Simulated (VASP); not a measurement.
# RbVF3 (Pm-3m) in VASP: further runs, part 2 of 2

VASP 6.6.1. The steps go on from the part before.

### 6 Single point, PBEsol+U, collinear spin, ferromagnetic start

File INCAR:

```
SYSTEM = RbVF3
ALGO = Normal ; EDIFF = 1E-6
ENCUT = 520 ; GGA = PS
ISIF = 2 ; ISMEAR = 0
ISPIN = 2 ; LASPH = .TRUE.
LCHARG = .FALSE. ; LDAU = .TRUE.
LDAUJ = 0 0.9 0 ; LDAUL = -1 2 -1
LDAUPRINT = 1 ; LDAUTYPE = 1
LDAUU = 0 4 0 ; LMAXMIX = 4
LORBIT = 11 ; LREAL = .FALSE.
LWAVE = .FALSE. ; MAGMOM = 0 1.84 0.01 0.01 0.01
NBANDS = 34 ; NELM = 150
NUPDOWN = 2.25 ; PREC = Accurate
SIGMA = 0.05
```

File KPOINTS:

```
k-points
0
G
  5 5 5
  0 0 0
```

File POSCAR:

```
RbVF3
1.0
    4.1819996800      0.0000000000      0.0000000000
    0.0000000000      4.1819996800      0.0000000000
    0.0000000000      0.0000000000      4.1819996800
Rb V F
1 1 3
Direct
    0.0000000000      0.0000000000      0.0000000000
    0.5000000000      0.5000000000      0.5000000000
    0.5000000000      0.5000000000      0.0000000000
    0.0000000000      0.5000000000      0.5000000000
    0.5000000000      0.0000000000      0.5000000000
```

Potentials or basis: VASP PAW PBE potentials, release 64 (Rb_sv, V_sv, F).

The run is started by

```sh
cat potpaw_PBE.64/Rb_sv/POTCAR potpaw_PBE.64/V_sv/POTCAR potpaw_PBE.64/F/POTCAR > POTCAR
mpirun -np 1 vasp_std > vasp.out
```

OUTCAR:

```text
SYSTEM = RbVF3
   EDIFF = 1E-6
   ENCUT = 520
   GGA = PS
   ISIF = 2
   ISMEAR = 0
   ISPIN = 2
   LASPH = .TRUE.
   LORBIT = 11
   LREAL = .FALSE.
   NELM = 150
   NUPDOWN = 2.25
   PREC = Accurate

 ion  position               nearest neighbor table
   1  0.000  0.000  0.000-   3 2.96   4 2.96   5 2.96   4 2.96   5 2.96   3 2.96   4 2.96   4 2.96
                             3 2.96   5 2.96   5 2.96   3 2.96   2 3.62   2 3.62   2 3.62   2 3.62
   2  0.500  0.500  0.500-   3 2.09   4 2.09   5 2.09   3 2.09   5 2.09   4 2.09   1 3.62   1 3.62
                             1 3.62   1 3.62   1 3.62   1 3.62   1 3.62   1 3.62
   3  0.500  0.500  0.000-   2 2.09   2 2.09   1 2.96   1 2.96   1 2.96   1 2.96
   4  0.000  0.500  0.500-   2 2.09   2 2.09   1 2.96   1 2.96   1 2.96   1 2.96
   5  0.500  0.000  0.500-   2 2.09   2 2.09   1 2.96   1 2.96   1 2.96   1 2.96

  LATTYP: Found a simple cubic cell.
 ALAT       =     4.1819996800

  Lattice vectors:

 A1 = (   4.1819996800,   0.0000000000,   0.0000000000)
 A2 = (   0.0000000000,   4.1819996800,   0.0000000000)
 A3 = (   0.0000000000,   0.0000000000,   4.1819996800)

Analysis of symmetry for initial positions (statically):
=====================================================================
 Subroutine PRICEL returns:
 Original cell was already a primitive cell.

 Routine SETGRP: Setting up the symmetry group for a
 simple cubic supercell.

 Subroutine GETGRP returns: Found 48 space group operations
 (whereof 48 operations were pure point group operations)
 out of a pool of 48 trial point group operations.

The static configuration has the point symmetry O_h .

Analysis of symmetry for dynamics (positions and initial velocities):
=====================================================================
 Subroutine PRICEL returns:
 Original cell was already a primitive cell.

 Routine SETGRP: Setting up the symmetry group for a
 simple cubic supercell.

 Subroutine GETGRP returns: Found 48 space group operations
 (whereof 48 operations were pure point group operations)
 out of a pool of 48 trial point group operations.
[... 197 lines left out ...]
 Fermi energy:         3.4408227834

 spin component 1

 k-point     1 :       0.0000    0.0000    0.0000
  band No.  band energies     occupation
      1     -60.4364      1.00000
      2     -34.4686      1.00000
      3     -34.4685      1.00000
      4     -34.4685      1.00000
      5     -23.3119      1.00000
      6     -20.8885      1.00000
[... 349 lines left out ...]
     32      13.1275      0.00000
     33      14.1937      0.00000
 Fermi energy:         6.7170598750

 spin component 2

 k-point     1 :       0.0000    0.0000    0.0000
  band No.  band energies     occupation
      1     -58.4376      1.00000
      2     -32.4910      1.00000
      3     -32.4910      1.00000
      4     -32.4910      1.00000
      5     -23.3147      1.00000
      6     -20.8459      1.00000
[... 349 lines left out ...]
     32      13.9359      0.00000
     33      14.3677      0.00000
 [bands above 33 left out]

------------------------ aborting loop because EDIFF is reached ----------------------------------------

  FORCE on cell =-STRESS in cart. coord.  units (eV):
  Direction    XX          YY          ZZ          XY          YZ          ZX
  --------------------------------------------------------------------------------------
  -------------------------------------------------------------------------------------
  Total        0.4184373      0.4184373      0.4184373      0.0000000     -0.0000000      0.0000000
  in kB        9.1661926      9.1661926      9.1661926      0.0000000     -0.0000000      0.0000000
  external PRESSURE =       9.1661926 kB  Pullay stress =       0.0000000 kB

 VOLUME and BASIS-vectors are now :
 -----------------------------------------------------------------------------
  energy-cutoff  :      520.00
  volume of cell :       73.14
      direct lattice vectors                 reciprocal lattice vectors
     4.181999680  0.000000000  0.000000000     0.239120057  0.000000000  0.000000000
     0.000000000  4.181999680  0.000000000     0.000000000  0.239120057  0.000000000
     0.000000000  0.000000000  4.181999680     0.000000000  0.000000000  0.239120057

 POSITION                                       TOTAL-FORCE (eV/Angst)
 -----------------------------------------------------------------------------------
      0.00000      0.00000      0.00000         0.000000      0.000000      0.000000
      2.09100      2.09100      2.09100         0.000000      0.000000      0.000000
      2.09100      2.09100      0.00000         0.000000      0.000000      0.000000
      0.00000      2.09100      2.09100         0.000000      0.000000      0.000000
      2.09100      0.00000      2.09100         0.000000      0.000000      0.000000
 -----------------------------------------------------------------------------------
    total drift:                                0.000000     -0.000000     -0.000000

  FREE ENERGIE OF THE ION-ELECTRON SYSTEM (eV)
  ---------------------------------------------------
  free  energy   TOTEN  =       -27.4232359581 eV

  energy  without entropy=      -27.4151961531  energy(sigma->0) =      -27.41921606

 total charge

# of ion       s       p       d       tot
------------------------------------------
    1        1.940   5.355   0.027   7.322
    2        2.141   6.114   3.083  11.338
    3        1.732   4.358   0.000   6.090
    4        1.732   4.358   0.000   6.090
    5        1.732   4.358   0.000   6.090
--------------------------------------------------
tot          9.277  24.543   3.110  36.930

 magnetization (x)

# of ion       s       p       d       tot
------------------------------------------
    1       -0.005  -0.000   0.000  -0.005
    2        0.002   0.009   2.046   2.057
    3       -0.005   0.017   0.000   0.012
    4       -0.005   0.017   0.000   0.012
    5       -0.005   0.017   0.000   0.012
--------------------------------------------------
tot         -0.017   0.058   2.046   2.088
```

OSZICAR:

```text
N       E                     dE             d eps       ncg     rms          rms(c)
DAV:   1     0.423252388666E+03    0.42325E+03   -0.24214E+04  1368   0.128E+03
DAV:   2    -0.587835580161E+01   -0.42913E+03   -0.41449E+03  1584   0.372E+02
DAV:   3    -0.279835492641E+02   -0.22105E+02   -0.21813E+02  1634   0.899E+01
DAV:   4    -0.284454869030E+02   -0.46194E+00   -0.46046E+00  1914   0.114E+01
DAV:   5    -0.284538815488E+02   -0.83946E-02   -0.83903E-02  1592   0.112E+00    0.158E+01
DAV:   6    -0.275371163582E+02    0.91677E+00   -0.13989E+01  1524   0.286E+01    0.770E+00
DAV:   7    -0.273978395475E+02    0.13928E+00   -0.17654E+00  1510   0.112E+01    0.564E+00
DAV:   8    -0.274080241007E+02   -0.10185E-01   -0.37866E-01  1616   0.358E+00    0.259E+00
DAV:   9    -0.274176765988E+02   -0.96525E-02   -0.58343E-02  1594   0.173E+00    0.617E-01
DAV:  10    -0.274225840071E+02   -0.49074E-02   -0.13432E-02  1584   0.700E-01    0.204E-01
DAV:  11    -0.274230466585E+02   -0.46265E-03   -0.90067E-04  1628   0.201E-01    0.898E-02
DAV:  12    -0.274232102517E+02   -0.16359E-03   -0.20715E-04  1680   0.957E-02    0.492E-02
DAV:  13    -0.274232314033E+02   -0.21152E-04   -0.31722E-05  1536   0.313E-02    0.271E-02
DAV:  14    -0.274232348730E+02   -0.34697E-05   -0.61301E-06  1386   0.162E-02    0.110E-02
DAV:  15    -0.274232359035E+02   -0.10305E-05   -0.16641E-06  1154   0.845E-03    0.285E-03
DAV:  16    -0.274232359581E+02   -0.54612E-07   -0.47277E-07  1046   0.427E-03
   1 F= -.27423236E+02 E0= -.27419216E+02  d E =-.803981E-02  mag=     2.2500
```

Run time: 24 s. Hardware: 1 thread of Intel Xeon 6975P-C (Granite Rapids), shared host; peak memory 0.22 GiB.

Results:

| Item | Value |
| --- | --- |
| Free energy | -27.4232 eV |
| Pressure | 0.9 GPa |
| Net moment | 2.25 μB per cell |
| Site moments | Rb -0.01; V +2.06; F +0.01 μB |
| Valence electrons inside the program's atomic spheres | Rb 7.32; V 11.34; F 6.09 |

Eigenvalues of the final occupation matrices:
```csv
site,spin,trace,eigenvalues
site 2 d,1,2.58,0.08 0.08 0.80 0.80 0.80
site 2 d,2,0.53,0.02 0.02 0.02 0.24 0.24
```

Caveat: the PAW data sets were made with another functional, which shifts forces and pressure a little; the total moment is fixed, so each spin has its own Fermi level. The state reached can hang on the start; a lower one may exist.

### 7 Overview

```csv
spin,fixed moment (μB),pressure (GPa),moment (μB)
"collinear, ferromagnetic start",-,0.7,3.00
"collinear, ferromagnetic start",2.7,0.9,2.70
"collinear, ferromagnetic start",0.75,-3.3,0.75
"collinear, zero start",0.0,-3.6,0.00
"collinear, ferromagnetic start",2.25,0.9,2.25
```

Alike in all rows: task single point; level PBEsol+U; potentials or basis VASP PAW PBE potentials, release 64 (Rb_sv, V_sv, F); V d U = 4.0 eV, J = 0.9 eV; cell as given; k mesh 5 × 5 × 5; cutoff (eV) 520; smearing gaussian 0.05 eV.

Caveats: the PAW data sets were made with another functional, which shifts forces and pressure a little; the total moment is fixed, so each spin has its own Fermi level (at least some runs); the cell stands under tension (at least some runs); an odd mesh through Γ misses points on the zone boundary, where band edges can lie (at least some runs).

Total energies depend on the potentials used, so only differences within one code and one set of settings carry meaning.
